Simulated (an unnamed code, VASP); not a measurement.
# MoSe2 in two plane-wave programs, part 2 of 2

Wanted: the spread between two codes on one cell, functional and k mesh. Of the first pair: The structure shown is the end of the unnamed-code relaxation below.

VASP 6.6.1 and the unnamed code.

So far: Starting point; the unnamed code: relaxation, LDA; VASP: single point, LDA; Side by side; the unnamed code: zone-centre phonons, LDA, pair 2.

## (6) VASP: zone-centre phonons, LDA, pair 2

Level of this step: LDA, no spin polarisation; plane waves and PAW (Mo_sv, Se) (VASP).

The same cell, functional (in two slightly different forms) and mesh now go to VASP, with its own data sets.

Input file INCAR:

```
SYSTEM = MoSe2
PREC = Accurate
ENCUT = 500
EDIFF = 1E-08
NELM = 120
ISMEAR = 0
SIGMA = 0.01
LREAL = .FALSE.
ALGO = Normal
GGA = CA
NBANDS = 32
LASPH = .TRUE.
LORBIT = 11
LWAVE = .FALSE.
LCHARG = .FALSE.
ISIF = 2
IBRION = 8
GGA_COMPAT = .FALSE.
EFERMI = MIDGAP
KPAR = 2
```

Input file POSCAR:

```
MoSe2
1.0
    3.2379908384      0.0000000000      0.0000000000
   -1.6189954192      2.8041823233      0.0000000000
    0.0000000000      0.0000000000     12.7918595371
Mo Se
2 4
Direct
    0.3333333333      0.6666666667      0.2500000000
    0.6666666667      0.3333333333      0.7500000000
    0.3333333333      0.6666666667      0.6205139350
    0.6666666667      0.3333333333      0.1205139350
    0.3333333333      0.6666666667      0.8794860650
    0.6666666667      0.3333333333      0.3794860650
```

Input file KPOINTS:

```
Automatic mesh
0
Gamma
6 6 1
0 0 0
```

The projector-augmented-wave data sets are Mo_sv and Se (LDA family, release 64).

Command:

```sh
$ mpirun -np 2 vasp_std
```

Numbers of over 12 decimals in the logs are rounded to 6 here.

Log:

```text
[... set-up lines as in an earlier step ...]
 entering main loop
       N       E                     dE             d eps       ncg     rms          rms(c)
[... 13 cycles as in an earlier step ...]
DAV:  14    -0.452135062552E+02    0.23648E-06   -0.25922E-06   552   0.941E-03    0.161E-03
DAV:  15    -0.452135062965E+02   -0.41238E-07   -0.35254E-07   592   0.273E-03    0.230E-03
DAV:  16    -0.452135062710E+02    0.25459E-07   -0.15639E-07   576   0.234E-03    0.328E-04
DAV:  17    -0.452135062717E+02   -0.73214E-09   -0.40345E-09   336   0.397E-04
   1 F= -.45213506E+02 E0= -.45213506E+02  d E =0.000000E+00
 Linear response reoptimize wavefunctions to high precision
DAV:   1    -0.452135062717E+02    0.42746E-10   -0.33713E-10   344   0.983E-05
 Linear response DOF=           4
 Linear response progress:
  Degree of freedom:   1/  4
       N       E                     dE             d eps       ncg     rms          rms(c)
RMM:   1    -0.850464736851E+00   -0.85046E+00    0.63176E-02  1410   0.218E+01
RMM:   2    -0.672752784540E+00    0.17771E+00   -0.28240E-01  1813   0.306E+00    0.158E-01
[...]
RMM:  10    -0.701146165897E-01   -0.31093E-06    0.26952E-07  2452   0.172E-04    0.381E-05
RMM:  11    -0.701146805088E-01   -0.63919E-07    0.12918E-07  2568   0.130E-04    0.169E-05
RMM:  12    -0.701146903106E-01   -0.98018E-08    0.23025E-08  2543   0.116E-04    0.437E-06
 first order change of Fermi-energy   0.15744E-04
 force on displaced ion       3 direction 1 :  -8.985  -0.001  -0.001
 Linear response progress:
  Degree of freedom:   4/  4
       N       E                     dE             d eps       ncg     rms          rms(c)
RMM:   1    -0.136079580743E+00   -0.13608E+00   -0.16034E-02  1107   0.128E+00
RMM:   2    -0.123287878849E+00    0.12792E-01   -0.80474E-03   712   0.348E-01    0.267E-01
RMM:   3    -0.123244948690E+00    0.42930E-04   -0.12651E-03   735   0.118E-01    0.205E-01
RMM:   4    -0.123314620596E+00   -0.69672E-04   -0.61797E-04   698   0.779E-02    0.448E-02
[...]
RMM:  14    -0.123287471578E+00   -0.56387E-08   -0.14001E-07   844   0.101E-04    0.306E-06
RMM:  15    -0.123287471791E+00   -0.21278E-09   -0.12941E-07   843   0.973E-05    0.829E-07
RMM:  16    -0.123287467425E+00    0.43667E-08   -0.66423E-08   792   0.957E-05    0.265E-07
 first order change of Fermi-energy   0.61505E+00
 force on displaced ion       3 direction 3 :   0.000  -0.000 -16.284
 Linear response finished
```

OUTCAR, selected parts (step 6):

```text
  Total        1.1277864      1.1277864      1.3761639      0.0000000      0.0000000     -0.0000000
  in kB       15.5568585     15.5568585     18.9830152      0.0000000      0.0000000     -0.0000000
  external PRESSURE =      16.6989107 kB  Pullay stress =       0.0000000 kB

 POSITION                                       TOTAL-FORCE (eV/Angst)
 -----------------------------------------------------------------------------------
     -0.00000      1.86945      3.19796        -0.000000      0.000000      0.000000
      1.61900      0.93473      9.59389         0.000000     -0.000000      0.000000
     -0.00000      1.86945      7.93753         0.000000     -0.000000     -0.134382
      1.61900      0.93473      1.54160        -0.000000      0.000000     -0.134382
     -0.00000      1.86945     11.25026         0.000000     -0.000000      0.134382
      1.61900      0.93473      4.85433        -0.000000      0.000000      0.134382
 -----------------------------------------------------------------------------------
    total drift:                               -0.000000      0.000000     -0.000000

[... 2 parts as in an earlier step ...]
```

## (7) Side by side

What differs besides the data sets and the points named for the pairs above, as far as they apply: the data sets hold 92 valence electrons in the unnamed code (on its PAW soft_1 files) and 52 in VASP. Total energies have different zeros and are not compared.

Both answers:

```
                    quantity  unnamed  VASP  difference
  optical mode 1 to 2 (cm⁻¹)    28.0   26.3        +1.7
       optical mode 3 (cm⁻¹)    50.6   41.9        +8.7
  optical mode 4 to 5 (cm⁻¹)   169.9  171.6     -0.99 %
  optical mode 6 to 7 (cm⁻¹)   170.6  171.9     -0.77 %
       optical mode 8 (cm⁻¹)   244.6  247.1     -1.00 %
       optical mode 9 (cm⁻¹)   250.9  251.2     -0.10 %
optical mode 10 to 11 (cm⁻¹)   289.1  291.7     -0.88 %
optical mode 12 to 13 (cm⁻¹)   289.8  292.3     -0.87 %
      optical mode 14 (cm⁻¹)   356.4  360.5     -1.13 %
      optical mode 15 (cm⁻¹)   359.5  363.3     -1.05 %
```

Modes are paired by rising frequency, not by their patterns, so a pair may set unlike modes beside each other; they are those without the splitting of longitudinal modes.

## (8) VASP: zone-centre phonons, LDA, pair 3

Second derivatives magnify differences that forces hide, and they need a tight electronic threshold. The cell compared in this pair holds 117.92 Å³, against 116.15 Å³ for the pair before.

INCAR is that of step 6.

Input file POSCAR:

```
MoSe2
1.0
    3.2436497254      0.0000000000      0.0000000000
   -1.6218248627      2.8090830632      0.0000000000
    0.0000000000      0.0000000000     12.9413857779
Mo Se
2 4
Direct
    0.3333333333      0.6666666667      0.2500000000
    0.6666666667      0.3333333333      0.7500000000
    0.3333333333      0.6666666667      0.6220321675
    0.6666666667      0.3333333333      0.1220321675
    0.3333333333      0.6666666667      0.8779678325
    0.6666666667      0.3333333333      0.3779678325
```

KPOINTS is that of step 6.

Command:

```sh
$ mpirun -np 2 vasp_std
```

Log:

```text
[... set-up lines as in an earlier step ...]
 entering main loop
       N       E                     dE             d eps       ncg     rms          rms(c)
DAV:   1     0.444118009570E+03    0.44412E+03   -0.28014E+04   504   0.147E+03
DAV:   2    -0.215744465816E+02   -0.46569E+03   -0.45626E+03   544   0.387E+02
DAV:   3    -0.468487436875E+02   -0.25274E+02   -0.25066E+02   592   0.775E+01
DAV:   4    -0.472219629780E+02   -0.37322E+00   -0.37249E+00   520   0.951E+00
[...]
DAV:  15    -0.452196533383E+02   -0.37937E-07   -0.40582E-07   600   0.293E-03    0.213E-03
DAV:  16    -0.452196533161E+02    0.22224E-07   -0.15594E-07   608   0.236E-03    0.336E-04
DAV:  17    -0.452196533163E+02   -0.29013E-09   -0.43079E-09   352   0.433E-04
   1 F= -.45219653E+02 E0= -.45219653E+02  d E =0.000000E+00
 Linear response reoptimize wavefunctions to high precision
DAV:   1    -0.452196533166E+02   -0.22555E-09   -0.43999E-10   344   0.103E-04
DAV:   2    -0.452196533164E+02    0.18827E-09   -0.10677E-10   344   0.393E-05
[...]
RMM:  15    -0.701961396787E-01   -0.39335E-09    0.23075E-07  2064   0.314E-05    0.160E-07
RMM:  16    -0.701961396379E-01    0.40745E-10    0.24295E-07  2033   0.313E-05    0.179E-07
RMM:  17    -0.701961398346E-01   -0.19667E-09    0.23857E-07  2031   0.313E-05    0.648E-08
 first order change of Fermi-energy   0.52886E-05
 force on displaced ion       3 direction 1 :  -8.918  -0.001  -0.001
 Linear response progress:
  Degree of freedom:   4/  4
       N       E                     dE             d eps       ncg     rms          rms(c)
RMM:   1    -0.136002153756E+00   -0.13600E+00   -0.16454E-02  1111   0.128E+00
RMM:   2    -0.123246070450E+00    0.12756E-01   -0.79943E-03   710   0.348E-01    0.264E-01
RMM:   3    -0.123210833371E+00    0.35237E-04   -0.13687E-03   732   0.119E-01    0.203E-01
RMM:   4    -0.123274850655E+00   -0.64017E-04   -0.62646E-04   691   0.766E-02    0.463E-02
[...]
RMM:  11    -0.123246965296E+00   -0.35756E-06    0.93223E-07   747   0.302E-04    0.545E-05
RMM:  12    -0.123247088296E+00   -0.12300E-06   -0.17371E-08   822   0.106E-04    0.202E-05
RMM:  13    -0.123247086229E+00    0.20679E-08    0.20259E-08   881   0.532E-05    0.495E-06
 first order change of Fermi-energy   0.62364E+00
 force on displaced ion       3 direction 3 :   0.000  -0.000 -16.116
 Linear response finished
```

From OUTCAR (step 8):

```text
  Total        0.6865362      0.6865362      0.8694800     -0.0000000     -0.0000000      0.0000000
  in kB        9.3281325      9.3281325     11.8138340     -0.0000000     -0.0000000      0.0000000
  external PRESSURE =      10.1566996 kB  Pullay stress =       0.0000000 kB

 POSITION                                       TOTAL-FORCE (eV/Angst)
 -----------------------------------------------------------------------------------
     -0.00000      1.87272      3.23535        -0.000000      0.000000      0.000000
      1.62182      0.93636      9.70604         0.000000     -0.000000      0.000000
     -0.00000      1.87272      8.04996        -0.000000      0.000000     -0.129000
      1.62182      0.93636      1.57927         0.000000     -0.000000     -0.129000
     -0.00000      1.87272     11.36212        -0.000000      0.000000      0.129000
      1.62182      0.93636      4.89143         0.000000     -0.000000      0.129000
 -----------------------------------------------------------------------------------
    total drift:                               -0.000000      0.000000     -0.000000

[... 1 part as in an earlier step ...]

[... 1 further part left out ...]
```

## (9) the unnamed code: zone-centre phonons, LDA, pair 3

The same cell, functional (in two slightly different forms) and mesh now go to the unnamed code.

The cell is taken from a series of runs on this material, whose earlier steps may have relaxed, scaled, displaced or heated it; both programs get it as it stands.

Input file input.yaml:

```yaml
crystal:
  lattice:
    - [3.2436497254, 0.0, 0.0]
    - [-1.6218248627, 2.8090830632, 0.0]
    - [0.0, 0.0, 12.9413857779]
  atoms:
    - { symbol: Mo, position: [0.3333333333, 0.6666666667, 0.25] }
    - { symbol: Mo, position: [0.6666666667, 0.3333333333, 0.75] }
    - { symbol: Se, position: [0.3333333333, 0.6666666667, 0.6220321675] }
    - { symbol: Se, position: [0.6666666667, 0.3333333333, 0.1220321675] }
    - { symbol: Se, position: [0.3333333333, 0.6666666667, 0.8779678325] }
    - { symbol: Se, position: [0.6666666667, 0.3333333333, 0.3779678325] }
kpoints:
  mp_grid: { grid: [6, 6, 1] }
hamiltonian:
  xc: lda
  pseudopotentials: { kind: paw, paw: { folder: soft_1 }, xc_functional: pbe }
scf:
  occupations: { method: fixed }
output:
  eigenvalues: true
basis:
  ecutwfc: 260.0
phonons:
  method: dfpt
```

Command:

```sh
$ dft run input.yaml --threads 4 --pin off --max-ram 8192MiB --backend cpu --events-out ev --progress --plain --runs-dir out
```

Log:

```text
[...]
Crystal: 6 atoms, lattice volume = 117.918 Å³
Basis set: ecut = 260 eV, 1133 PW (Γ), exchange–correlation on 36×36×144 points (8 copies of the dense FFT grid, shifted against one another)
Bands: 56, of which v1, the nominal top of the filled ones, is band 46 counted from 1 (45 counted from 0)
Symmetry: 24 space group operations
[...]
k-point 2: bands = [... 42 lower, 10.5954, 10.7994, 10.8469, 10.9362, 13.5045, 13.8734, 14.0503, 14.2901, ... 6 higher]
  k-point 12: bands = [... 42 lower, 9.8675, 10.2485, 11.3178, 11.4762, 13.5031, 14.0647, 14.2838, 14.3977, ... 6 higher]
[...]
ASR residual: 3.674e-5 → 0.000e0 eV/Å²; symmetrization residual: 9.245e-6 eV/Å²
  ASR residual per site (eV/Å²): 2.32e-5 2.32e-5 3.67e-5 3.67e-5 3.67e-5 3.67e-5
[...]
[key lines of the parts left out:]
SCF converged after 11 iterations
Free energy (F): -31221.503700 eV
Fermi energy:    12.169797 eV
```

Wall time 6.1 s (4 threads of Arm Neoverse V2, shared host); peak memory 0.67 GiB.

## (10) Side by side

What differs besides the data sets and the points named for the pairs above, as far as they apply: the data sets hold 92 valence electrons in the unnamed code (on its PAW soft_1 files) and 52 in VASP. Total energies have different zeros and are not compared.

Compared:

```
                    quantity  unnamed  VASP  difference
  optical mode 1 to 2 (cm⁻¹)    22.8   23.6        -0.8
       optical mode 3 (cm⁻¹)    34.8   35.6        -0.8
  optical mode 4 to 5 (cm⁻¹)   169.8  171.0     -0.70 %
  optical mode 6 to 7 (cm⁻¹)   170.0  171.1     -0.64 %
       optical mode 8 (cm⁻¹)   244.3  246.5     -0.87 %
       optical mode 9 (cm⁻¹)   247.5  249.2     -0.69 %
optical mode 10 to 11 (cm⁻¹)   288.2  291.0     -0.96 %
optical mode 12 to 13 (cm⁻¹)   288.6  291.6     -1.01 %
      optical mode 14 (cm⁻¹)   355.3  359.4     -1.12 %
      optical mode 15 (cm⁻¹)   357.4  361.9     -1.26 %
```

Modes are paired by rising frequency, not by their patterns, so a pair may set unlike modes beside each other; they are those without the splitting of longitudinal modes.

## (11) What came out

| Property | Result |
| --- | --- |
| r.m.s. force difference (single point, LDA) | 63 meV/Å |
| difference in pressure (single point, LDA) | -1.2 GPa |
| r.m.s. difference of the optical zone-centre modes, each program's sorted by frequency (zone-centre phonons, LDA, pair 2) | 3.2 cm⁻¹ |
| difference in optical mode 14 (zone-centre phonons, LDA, pair 2) | -1.1 % |
| r.m.s. difference of the optical zone-centre modes, each program's sorted by frequency (zone-centre phonons, LDA, pair 3) | 2.4 cm⁻¹ |
| difference in optical mode 15 (zone-centre phonons, LDA, pair 3) | -1.3 % |

In words: The r.m.s. force difference is 63 meV/Å (single point, LDA), beyond the 12 meV/Å picked in this series as the mark of a large difference. The data sets hold unlike numbers of valence electrons (92 in the unnamed code and 52 in VASP), so part of the differences may come from the potentials. By the marks of this series, far apart in the single point, LDA pair: the r.m.s. force difference, 63 meV/Å and the difference in pressure, -1.2 GPa. What causes the difference of the single point, LDA pair stays open here; the unnamed code's own log doubts the convergence of this run. Among the rows given in per cent, the largest difference of the zone-centre phonons, LDA, pair 2 pair is in optical mode 14, -1.1 %. What causes the difference of the zone-centre phonons, LDA, pair 2 pair stays open here; the unnamed code's own log doubts the convergence of this run. Among the rows given in per cent, the largest difference of the zone-centre phonons, LDA, pair 3 pair is in optical mode 15, -1.3 %. 3 further pairs of this series are not shown here. Such differences can come from data sets, numerical settings and the points named under the comparisons, not from the functional's error against experiment.

[Lines on the potential files, build, host, timing and source positions are cut from VASP's logs without a mark.]

[Logs are printed without paths, hosts, clocks, repeated set-up lines and the standing remarks that a program may print on its own settings, such as how far it seeks lower states.]

[Hosts, paths, dates, database ids (printed as entryN), source tags and the programs' standing remarks are cut or masked in the printed files.]

[VASP runs that did not converge can be left out without a line of their own.]
